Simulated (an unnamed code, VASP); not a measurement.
# TaSe2: VASP beside the unnamed code, part 2 of 2

Aim: how closely do two programs agree when they are given the same cell, functional and k mesh?

VASP 6.6.1 and the unnamed code.

So far: Starting point; VASP: zone-centre phonons, PBE.

## Step 3: unnamed code: zone-centre phonons, PBE

Level of this step: the unnamed code beside VASP: Kohn-Sham DFT, plane waves, PBE (unnamed code).

The unnamed code runs on its default PAW (the set named soft_2) files.

The same cell, functional, mesh and smearing now go to the unnamed code, which takes its cutoff from its data sets.

File input.yaml:

```yaml
crystal:
  lattice:
    - [3.4722669893, 0.0, 0.0]
    - [-1.7361334947, 3.0070714215, 0.0]
    - [0.0, 0.0, 14.2144672794]
  atoms:
    - { symbol: Ta, position: [0.0, 0.0, 0.75] }
    - { symbol: Ta, position: [0.0, 0.0, 0.25] }
    - { symbol: Se, position: [0.6666666667, 0.3333333333, 0.8680181785] }
    - { symbol: Se, position: [0.3333333333, 0.6666666667, 0.3680181785] }
    - { symbol: Se, position: [0.6666666667, 0.3333333333, 0.6319818215] }
    - { symbol: Se, position: [0.3333333333, 0.6666666667, 0.1319818215] }
hamiltonian:
  xc: pbe
  pseudopotentials: { kind: paw }
kpoints:
  mp_grid: { grid: [12, 12, 4] }
scf:
  occupations: { method: methfessel_paxton, width: 0.15 }
phonons:
  method: dfpt
  qpoints: [[0, 0, 0]]
```

Command:

```bash
> dft run input.yaml --threads 4 --pin off --max-ram 9216MiB --backend cpu --events-out ev --progress --plain --runs-dir out
```

Numbers of over 12 decimals in the logs are rounded to 6 here.

The log of the run:

```text
Engine: dft, aarch64-unknown-linux-gnu
Pseudopotentials: kind: paw
Pseudopotential: Ta, paw, valence charge 13, recommended cutoff 420 eV (normal), Ta.paw
Pseudopotential: Se, paw, valence charge 16, recommended cutoff 420 eV (normal), Se.paw
Functional definition: PBE
  parameter kappa = 0.804
  parameter beta = 0.066725
  exchange = pbe_x(kappa = kappa, mu = beta*pi^2/3)
  correlation = pbe_c(beta = beta)
Crystal: 6 atoms, lattice volume = 148.418 Å³
Basis set: ecut = 420 eV, 2897 PW (Γ), exchange–correlation on 48×48×192 points (8 copies of the dense FFT grid, shifted against one another)
Bands: 54, of which v1, the nominal top of the filled ones, is band 45 counted from 1 (44 counted from 0)
Symmetry: 24 space group operations
k-points: 164 of 576 (irreducible under 2 space group operations, time reversal used)
Non-local potential: Ta, projectors of the file, l = 0: 3, l = 1: 2, l = 2: 2, l = 3: 1
Non-local potential: Se, projectors of the file, l = 0: 2, l = 1: 2, l = 2: 3, l = 3: 1
PAW form: soft (Blöchl's): semilocal exchange-correlation on the pseudo side does not see the compensation charge
PAW one-centre angular grid: Ta, 590 points (default); XC on 64 Gauss nodes
PAW one-centre angular grid: Se, 590 points (default); XC on 64 Gauss nodes
Initial density: superposition of atomic densities (neutral atoms: chi_scale 0, normalization atom), corrected by the library's trained network
Initial wavefunctions: pseudopotential atomic-orbital guess
Functional: x = pbe(κ = 0.804, μ = 0.219515), c = pbe(β = 0.066725)
SCF iter   1: F=—  HF=-41745.732982 eV  |F-HF|=—  |Δ(HF+E_count)|=         —  Δρ=3.85e-3  dr2=3.21e-2  ethr=1.77e-3  ⟨swp⟩=5.9  Hψ=33697  notcnv=0
preconditioner: auto → LDOS  [metal: Δε(μ)=0.054 eV  Ē_g=8.213 eV  σ=0.150 eV  W_gap=0.30  n_scr=52 (ndim 8)  ℏωp=17.8 eV  f_vac=0.158  D(μ)=5.13/eV (n_scr^D=52)  β→1.0]
SCF iter   2: F=—  HF=-41745.743080 eV  |F-HF|=—  |Δ(HF+E_count)|=   1.01e-2  S|Δr|=    0.00e0  Δρ=1.31e-3  dr2=2.50e-3  ethr=3.56e-5  ⟨swp⟩=2.0  Hψ=12591  notcnv=0
SCF iter   3: F=—  HF=-41745.743315 eV  |F-HF|=—  |Δ(HF+E_count)|=   2.35e-4  S|Δr|=    0.00e0  Δρ=5.40e-4  dr2=1.46e-3  ethr=2.78e-6  ⟨swp⟩=2.9  Hψ=16434  notcnv=0
SCF iter   4: F=—  HF=-41745.743166 eV  |F-HF|=—  |Δ(HF+E_count)|=   1.49e-4  S|Δr|=    0.00e0  Δρ=2.13e-4  dr2=1.68e-4  ethr=1.63e-6  ⟨swp⟩=2.1  Hψ=10441  notcnv=0
SCF iter   5: F=—  HF=-41745.743158 eV  |F-HF|=—  |Δ(HF+E_count)|=   7.29e-6  S|Δr|=    0.00e0  Δρ=5.12e-5  dr2=1.13e-5  ethr=1.86e-7  ⟨swp⟩=2.0  Hψ=9934  notcnv=0
SCF iter   6: F=—  HF=-41745.743156 eV  |F-HF|=—  |Δ(HF+E_count)|=   2.55e-6  S|Δr|=    0.00e0  Δρ=9.99e-6  dr2=1.78e-7  ethr=1.25e-8  ⟨swp⟩=2.0  Hψ=10794  notcnv=0
SCF iter   7: F=—  HF=-41745.743157 eV  |F-HF|=—  |Δ(HF+E_count)|=   1.36e-6  S|Δr|=    0.00e0  Δρ=2.79e-6  dr2=1.01e-8  ethr=1.98e-10  ⟨swp⟩=2.0  Hψ=11312  notcnv=0
SCF iter   8: F=—  HF=-41745.743157 eV  |F-HF|=—  |Δ(HF+E_count)|=   6.10e-9  S|Δr|=    0.00e0  Δρ=7.22e-7  dr2=1.00e-9  ethr=1.12e-11  ⟨swp⟩=3.0  Hψ=16273  notcnv=0
SCF iter   9: F=—  HF=-41745.743157 eV  |F-HF|=—  |Δ(HF+E_count)|=  2.40e-10  S|Δr|=    0.00e0  Δρ=2.77e-7  dr2=1.02e-10  ethr=1.11e-12  ⟨swp⟩=2.0  Hψ=15553  notcnv=0
SCF iter  10: F=-41745.743157 eV  HF=-41745.743157 eV  |F-HF|=0.00e0  |Δ(HF+E_count)|=  4.37e-11  S|Δr|=    0.00e0  Δρ=7.25e-8  dr2=7.23e-12  ethr=1.00e-12  ⟨swp⟩=9.3  Hψ=45793  notcnv=0
SCF 1 converged in 10 iterations: F = -41745.743157 eV  dr2 = 7.23e-12
  greatest PAW one-centre occupation: 1.000 electrons in one spin orbital (limit 2), on the Se atom at site 5 (counted from 0), in its partial waves of l = 2
DFPT response loops at Γ: preconditioner auto → none (partly filled bands, converged f_vac=0.158); β = 0.50; Broyden in place of MSR1
SCF converged after 10 iterations
Stability not checked: this state was not tested for a lower state beside it, because cold or Methfessel-Paxton smearing, or corrected tetrahedra, fill the levels in a way that the test cannot read (fill_not_monotonic; see scf.lower_state_search)
Free energy (F): -41745.743157 eV
Harris-Foulkes:  -41745.743157 eV  (|F-HF|=0.00e0)
Internal energy: -41745.742877 eV  (E = F + TS)
E sigma→0 (E₀):  -41745.743087 eV
Entropy (-TS):   -0.000281 eV (-0.047 meV/atom)
Fermi energy:    9.304080 eV
--- Per-component energies (eV) ---
  E_band       = -1907.440822
  E_kinetic    = 1204.875334
  E_local      = -13017.154305  (includes V_loc(G=0)·N_el)
  E_nonlocal   = -2355.001174
  E_hartree    = 6205.379408
  E_xc         = -854.100790
  E_vxc        = -801.222306  (∫ρ·V_xc dr)
  E_paw        = -24437.935349  (= ΣΔE_a)
  E_vpaw       = 650.304867  (= ΣTr[D̂ρ^β])
  E_aug_tail   = -0.002010  (compensation charges beyond the density's cutoff)
  E_ewald      = -8491.803991
  E_smearing   = -0.000281  (= −TS)
  E_closure    = 0.000000  (closes the sum)
  Σ components = -41745.743157   (vs F -41745.743157, Δ=0.00e0)
--- Band table (eV; the first three rows and the last of 164) ---
  k-point 0: bands = [... 41 lower, 8.4187, 8.4187, 8.4515, 9.7157, 10.3441, 12.4277, 12.4277, 12.4860, ... 5 higher]
  k-point 1: bands = [... 41 lower, 8.4105, 8.4173, 8.4173, 9.8791, 10.2914, 12.4336, 12.4336, 12.4724, ... 5 higher]
  k-point 2: bands = [... 41 lower, 8.4139, 8.4139, 8.4139, 10.1296, 10.1296, 12.4501, 12.4501, 12.4501, ... 5 higher]
  k-point 163: bands = [... 41 lower, 6.6133, 7.8650, 7.8650, 9.4501, 9.4501, 11.9869, 11.9869, 12.6311, ... 5 higher]
--- Phonons (Γ-DFPT): 4 representative perturbations + reference, on 164 of 576 k-points (Σ response iterations 14) ---
  k mesh reduced under 2 symmetry operations, with k and −k counted as one. Each operation leaves every solved perturbation unchanged. A smaller set is not used because it would not reduce the number of displacements times k-points to solve
  ASR residual: 4.340e-5 → 0.000e0 eV/Å²; symmetrization residual: 2.593e-5 eV/Å²
  ASR residual per site (eV/Å²): 4.34e-5 4.34e-5 3.82e-5 3.82e-5 3.82e-5 3.82e-5
  Γ frequencies (cm⁻¹): 0.00 0.00 0.00 6.22 6.22 11.45 129.81 129.81 130.20 130.20 199.39 199.39 200.25 200.25 227.04 228.56 247.46 253.85
  non-analytic LO–TO correction: not included (Born effective charges unavailable; polar crystals: no LO–TO splitting at Γ)
--- Phonons (arbitrary-q DFPT): 1 explicit q-point ---
  q = [0, 0, 0] (of the zone-centre solve; hermiticity 2.09e-6, symmetrization 9.94e-7): -0.00 -0.00 0.00 6.22 6.22 11.45 129.81 129.81 130.20 130.20 199.39 199.39 200.25 200.25 227.04 228.56 247.46 253.85
  sum rule: each row above includes the acoustic sum rule's correction from the zone centre's row sums; it moved no ω² by more than (0.36 cm⁻¹)²
```

It took 5.4 min on 4 threads of Arm Neoverse N1, shared host; peak memory 3.8 GiB.

## Step 4: Side by side

Known differences besides the PAW data sets themselves: the data sets hold 90 valence electrons in the unnamed code (default PAW (the set named soft_2) files) and 46 in VASP; the cutoff is 420 eV in the unnamed code and 450 eV in VASP; VASP uses finite displacements, the unnamed code perturbation theory. Total energies have different zeros and are not compared.

Both answers:

```tsv
quantity	unnamed code	VASP	difference
mode 4 to 5 (cm⁻¹)	6.2	3.4	+2.8
mode 6 (cm⁻¹)	11.4	12.4	-0.9
mode 7 to 8 (cm⁻¹)	129.8	130.2	-0.27 %
mode 9 to 10 (cm⁻¹)	130.2	130.6	-0.27 %
mode 11 to 12 (cm⁻¹)	199.4	199.8	-0.22 %
mode 13 to 14 (cm⁻¹)	200.2	200.7	-0.22 %
mode 15 (cm⁻¹)	227.0	227.9	-0.37 %
mode 16 (cm⁻¹)	228.6	229.4	-0.38 %
mode 17 (cm⁻¹)	247.5	247.9	-0.18 %
mode 18 (cm⁻¹)	253.8	254.4	-0.21 %
```

## Step 5: What came out

```json
{"difference in mode 4 to 5 (zone-centre phonons, PBE)": "2.8 cm⁻¹"}
```

In words: The difference in mode 4 to 5 is 2.8 cm⁻¹ (zone-centre phonons, PBE). Differences of this kind measure data sets and numerical settings, not the functional's error against experiment.

[Lines on the potential files, build, host, timing and source positions are cut from VASP's logs without a mark.]

[Logs are printed without paths, hosts, clocks, repeated set-up lines and the standing remarks that a program may print on its own settings, such as how far it seeks lower states.]

[Hosts, paths, dates, database ids (printed as entryN), source tags and the programs' standing remarks are cut or masked in the printed files.]
